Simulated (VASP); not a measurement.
# Lu3Al (Fm-3m) in VASP: single point with PBE

Aim: the single point of Lu3Al with PBE.

Everything below comes from runs of VASP 6.6.1. Logs are shortened: lines on timing, memory, paths and dates and some standing lists are left out, and cuts for length are marked.

## 1. The cell of the first run

The structure is cubic, space group Fm-3m (No. 225). The conventional cell has a = 7.372 Å, b = 7.372 Å, c = 7.372 Å, α = 90.00°, β = 90.00°, γ = 90.00°. Lu (site symmetry m-3m) has 8 Lu at 3.19 Å and 6 Al at 3.69 Å within 4.2 Å. Within 4.2 Å of Lu (site symmetry -43m) lie 4 Al at 3.19 Å and 10 Lu at 3.19 to 3.69 Å. Within 4.2 Å of Al (site symmetry m-3m) lie 14 Lu at 3.19 to 3.69 Å.

## 2. Single point, PBE

Contents of INCAR:

```
SYSTEM = Lu3Al
PREC = Accurate ; ENCUT = 520
EDIFF = 1E-7 ; ISMEAR = 0
SIGMA = 0.2 ; LREAL = .False.
LASPH = .True. ; NELM = 100
ALGO = Normal ; ISIF = 2
LWAVE = .False. ; LCHARG = .False.
GGA = PE ; NBANDS = 88
```

Contents of KPOINTS:

```
regular mesh
0
Gamma
  6 6 6
  0 0 0
```

Contents of POSCAR:

```
Lu3Al
1.0
   -3.6860067547      0.0000000000     -3.6860067547
   -3.6860067547     -3.6860067547      0.0000000000
   -7.3720135095      3.6860067547      3.6860067547
Lu Al
6 2
Direct
    0.5000000000      0.5000000000      0.5000000000
    1.0000000000      1.0000000000      1.0000000000
    0.8750000000      0.8750000000      0.3750000000
    0.3750000000      0.3750000000      0.8750000000
    0.6250000000      0.6250000000      0.1250000000
    0.1250000000      0.1250000000      0.6250000000
    0.2500000000      0.2500000000      0.2500000000
    0.7500000000      0.7500000000      0.7500000000
```

Potentials or basis: VASP PAW PBE potentials, release 64 (Lu, Al).

The run is started by

```bash
$ cat potpaw_PBE.64/Lu/POTCAR potpaw_PBE.64/Al/POTCAR > POTCAR
$ mpirun -np 1 vasp_std > vasp.out
```

OUTCAR:

```text
SYSTEM = Lu3Al
   PREC = Accurate
   ENCUT = 520
   EDIFF = 1E-7
   ISMEAR = 0
   LREAL = .False.
   LASPH = .True.
   NELM = 100
   ISIF = 2
   GGA = PE

 ion  position               nearest neighbor table
   1  0.500  0.500  0.500-   3 3.19   6 3.19   6 3.19   6 3.19   3 3.19   3 3.19   5 3.19   4 3.19

   2  0.000  0.000  0.000-   4 3.19   5 3.19   5 3.19   5 3.19   4 3.19   4 3.19   3 3.19   6 3.19

   3  0.875  0.875  0.375-   1 3.19   7 3.19   1 3.19   1 3.19   7 3.19   7 3.19   2 3.19   8 3.19
                             6 3.69   5 3.69   6 3.69   5 3.69   5 3.69   6 3.69
   4  0.375  0.375  0.875-   2 3.19   8 3.19   2 3.19   2 3.19   8 3.19   8 3.19   7 3.19   1 3.19
                             5 3.69   6 3.69   5 3.69   6 3.69   5 3.69   6 3.69
   5  0.625  0.625  0.125-   2 3.19   7 3.19   7 3.19   7 3.19   2 3.19   2 3.19   1 3.19   8 3.19
                             4 3.69   3 3.69   4 3.69   3 3.69   3 3.69   4 3.69
   6  0.125  0.125  0.625-   1 3.19   8 3.19   8 3.19   8 3.19   1 3.19   1 3.19   7 3.19   2 3.19
                             3 3.69   4 3.69   3 3.69   4 3.69   3 3.69   4 3.69
   7  0.250  0.250  0.250-   3 3.19   5 3.19   3 3.19   3 3.19   5 3.19   5 3.19   4 3.19   6 3.19

   8  0.750  0.750  0.750-   4 3.19   6 3.19   4 3.19   4 3.19   6 3.19   6 3.19   5 3.19   3 3.19

  LATTYP: Found a trigonal (rhomboedric) cell.
 ALAT       =     9.0288357375
 COS(alpha) =     0.8333333333

  Lattice vectors:

 A1 = (  -3.6860067548,   3.6860067547,   7.3720135094)
 A2 = (  -3.6860067548,   7.3720135094,   3.6860067547)
 A3 = (  -7.3720135095,   3.6860067547,   3.6860067547)

Analysis of symmetry for initial positions (statically):
=====================================================================
 Subroutine PRICEL returns following result:

  LATTYP: Found a face centered cubic cell.
 ALAT       =     7.3720135095

  Lattice vectors:

 A1 = (   3.6860067548,   0.0000000000,  -3.6860067547)
 A2 = (   0.0000000000,   3.6860067547,  -3.6860067547)
 A3 = (   3.6860067547,   3.6860067547,   0.0000000000)

   2 primitive cells build up your supercell.

 Routine SETGRP: Setting up the symmetry group for a
 trigonal (rhombohedral) supercell.

 Subroutine GETGRP returns: Found 12 space group operations
 (whereof 12 operations were pure point group operations)
 out of a pool of 12 trial point group operations.

The static configuration has the point symmetry D_3d.

[... 128 lines left out ...]
   EDIFFG = 0.1E-05   stopping-criterion for IOM
   NSW    =      0    number of steps for IOM
   IBRION =     -1    ionic relax: 0-MD 1-quasi-New 2-CG
   NFREE  =      0    steps in history (QN), initial steepest desc. (CG)
   ISIF   =      2    stress and relaxation
   ISYM   =      2    0-nonsym 1-usesym 2-fastsym
   POTIM  = 0.5000    time-step for ionic-motion
   TEBEG  =    0.0;   TEEND  =   0.0 temperature during run
   PSTRESS=    0.0 pullay stress
   NELECT =     156.0000    total number of electrons
   NUPDOWN=      -1.0000    fix difference up-down
   EMIN   =  10.00;   EMAX   =-10.00  energy-range for DOS
   EFERMI =   0.00;   METHOD = LEGACY
   ISMEAR =     0;   SIGMA  =   0.20  broadening in eV -4-tet -1-fermi 0-gaus
   EFERMI_NEDOS =   21; number of points for ismear=-14 and -15
   IALGO  =     38    algorithm
   IMIX   =      4    mixing-type and parameters
     AMIX     =   0.40;   BMIX     =  1.00
     AMIX_MAG =   1.60;   BMIX_MAG =  1.00
  volume/ion in A,a.u.               =      25.04       168.98
  Fermi-wavevector in a.u.,A,eV,Ry     =   1.506169  2.846246 30.865411  2.268544
  Thomas-Fermi vector in A             =   2.616921
   LORBIT       =      0    0 simple, 1 ext, 2 COOP (PROOUT), +10 PAW based schemes
   GGA     = PE    functional components
   LHFCALC =     F    Hartree Fock is set to
   AEXX    =    0.0000 exact exchange contribution
   IVDW    =     0    specifies the selected vdW correction
   LEPSILON=     F    determine dielectric tensor
   LRPA    =     F    only Hartree local field effects (RPA)
 non-spin polarized calculation
 Gauss-broadening in eV      SIGMA  =   0.20
  energy-cutoff  :      520.00
  volume of cell :      200.32
 maximum number of plane-waves:      5425
   NGX = 19   NGY = 19   NGZ = 33

 number of electron     155.9999982 magnetization

 Free energy of the ion-electron system (eV)
  ---------------------------------------------------
  ext. energy  EPLUGINS =         0.00000000
  ---------------------------------------------------
  free energy    TOTEN  =       -35.14578465 eV

  energy without entropy =      -34.95018383  energy(sigma->0) =      -35.04798424

 E-fermi :   3.4039     XC(G=0): -10.7752

 val. band max:        3.4031194272   @ k =  -0.3333   0.1667   0.0000
 cond. band min:       3.4074951176   @ k =  -0.3333  -0.3333   0.1667
 fundamental gap:      0.0043756904
 Fermi energy:         3.4039145618

 k-point     1 :       0.0000    0.0000    0.0000
  band No.  band energies     occupation
      1     -53.1146      2.00000
      2     -53.1097      2.00000
      3     -52.8769      2.00000
      4     -52.8762      2.00000
      5     -52.8752      2.00000
      6     -52.8709      2.00000
[... 2173 lines left out ...]
     87       5.5236      0.00000
     88       5.5618      0.00000

 [... further k-points ...]

------------------------ aborting loop because EDIFF is reached ----------------------------------------

  FORCE on cell =-STRESS in cart. coord.  units (eV):
  Direction    XX          YY          ZZ          XY          YZ          ZX
  --------------------------------------------------------------------------------------
  -------------------------------------------------------------------------------------
  Total        0.2584220      0.2584220      0.2584220      0.0076062     -0.0076062      0.0076062
  in kB        2.0668629      2.0668629      2.0668629      0.0608341     -0.0608341      0.0608341
  external PRESSURE =       2.0668629 kB  Pullay stress =       0.0000000 kB

 VOLUME and BASIS-vectors are now :
 -----------------------------------------------------------------------------
  energy-cutoff  :      520.00
  volume of cell :      200.32
      direct lattice vectors                 reciprocal lattice vectors
    -3.686006755  0.000000000 -3.686006755    -0.067824075  0.067824075 -0.203472226
    -3.686006755 -3.686006755  0.000000000    -0.067824075 -0.203472226  0.067824075
    -7.372013510  3.686006755  3.686006755    -0.067824075  0.067824075  0.067824075

 POSITION                                       TOTAL-FORCE (eV/Angst)
 -----------------------------------------------------------------------------------
     -7.37201      0.00000      0.00000         0.000000     -0.000000      0.000000
      0.00000      0.00000      0.00000         0.000000     -0.000000      0.000000
     -9.21502     -1.84300     -1.84300        -0.000553      0.000553      0.000553
     -9.21502      1.84300      1.84300        -0.000553      0.000553      0.000553
     -5.52901     -1.84300     -1.84300         0.000553     -0.000553     -0.000553
     -5.52901      1.84300      1.84300         0.000553     -0.000553     -0.000553
     -3.68601      0.00000      0.00000         0.000000      0.000000      0.000000
    -11.05802      0.00000      0.00000         0.000000     -0.000000      0.000000
 -----------------------------------------------------------------------------------
    total drift:                               -0.000000      0.000000      0.000000

  FREE ENERGIE OF THE ION-ELECTRON SYSTEM (eV)
  ---------------------------------------------------
  free  energy   TOTEN  =       -35.1457846519 eV

  energy  without entropy=      -34.9501838316  energy(sigma->0) =      -35.04798424
```

OSZICAR:

```text
N       E                     dE             d eps       ncg     rms          rms(c)
DAV:   1     0.256751093354E+04    0.25675E+04   -0.39657E+04  7336   0.568E+03
DAV:   2     0.488184155168E+03   -0.20793E+04   -0.19772E+04  7680   0.150E+03
DAV:   3     0.363158097436E+02   -0.45187E+03   -0.44128E+03  6160   0.402E+02
DAV:   4    -0.286833027656E+02   -0.64999E+02   -0.63219E+02  7544   0.116E+02
DAV:   5    -0.356711398247E+02   -0.69878E+01   -0.68977E+01  9392   0.292E+01    0.109E+01
DAV:   6    -0.351902030069E+02    0.48094E+00   -0.62751E+00  8368   0.194E+01    0.401E+00
DAV:   7    -0.351628494696E+02    0.27354E-01   -0.13605E+00  8680   0.822E+00    0.113E+00
DAV:   8    -0.351432747876E+02    0.19575E-01   -0.15983E-01  8088   0.594E+00    0.351E-01
DAV:   9    -0.351458903995E+02   -0.26156E-02   -0.40295E-02  8544   0.127E+00    0.305E-01
DAV:  10    -0.351458923984E+02   -0.19989E-05   -0.10074E-02  7520   0.109E+00    0.161E-01
DAV:  11    -0.351457544698E+02    0.13793E-03   -0.34068E-03  7920   0.516E-01    0.534E-02
DAV:  12    -0.351457828443E+02   -0.28374E-04   -0.46806E-04  8272   0.104E-01    0.351E-02
DAV:  13    -0.351457816071E+02    0.12372E-05   -0.58331E-05  9592   0.839E-02    0.747E-03
DAV:  14    -0.351457836331E+02   -0.20260E-05   -0.33883E-05  6920   0.379E-02    0.711E-03
DAV:  15    -0.351457839986E+02   -0.36546E-06   -0.30746E-06  7680   0.178E-02    0.552E-03
DAV:  16    -0.351457845682E+02   -0.56960E-06   -0.15227E-06  6728   0.151E-02    0.183E-03
DAV:  17    -0.351457846519E+02   -0.83746E-07   -0.60409E-07  5992   0.456E-03
   1 F= -.35145785E+02 E0= -.35047984E+02  d E =-.195601E+00
```

stdout:

```text
POSCAR found type information on POSCAR LuAl
 POSCAR found :  2 types and       8 ions
 scaLAPACK will be used
 LDA part: xc-table for (Slater+PW92), standard interpolation
 POSCAR, INCAR and KPOINTS ok, starting setup
 FFT: planning ... GRIDC
 FFT: planning ... GRID_SOFT
 FFT: planning ... GRID
 WAVECAR not read
 entering main loop
```

Wall time 17 min (1 thread of Intel Xeon Platinum 8259CL at 2.50GHz (Skylake/Cascade Lake), shared host); peak memory 0.58 GiB.

Results:

```
Free energy            : -35.1458 eV
Pressure               : 0.2 GPa
Band gap on the k mesh : zero (bands 78 and 79 overlap by 0.65 eV)
```

Levels at points of the mesh, in eV from the Fermi level:
| k point | band 74 | band 75 | band 76 | band 77 | band 78 | band 79 | band 80 | band 81 | band 82 | band 83 |
| --- | --- | --- | --- | --- | --- | --- | --- | --- | --- | --- |
| (0.00, 0.00, 0.00) | -1.47 | -1.29 | -1.29 | -0.34 | 0.25 | 0.25 | 0.30 | 0.39 | 0.39 | 0.43 |
| (0.50, 0.00, 0.00) | -1.54 | -1.25 | -1.25 | -0.03 | -0.03 | 0.06 | 0.06 | 0.72 | 0.72 | 0.82 |
| (0.50, 0.50, 0.00) | -1.69 | -0.72 | -0.72 | -0.34 | 0.25 | 0.25 | 0.30 | 0.39 | 0.39 | 0.55 |
| (0.00, 0.00, 0.50) | -1.72 | -0.44 | -0.44 | -0.44 | -0.44 | -0.41 | -0.41 | 0.36 | 0.36 | 0.36 |

Caveat: spin-orbit coupling is left out, which moves the levels of the heavy elements.
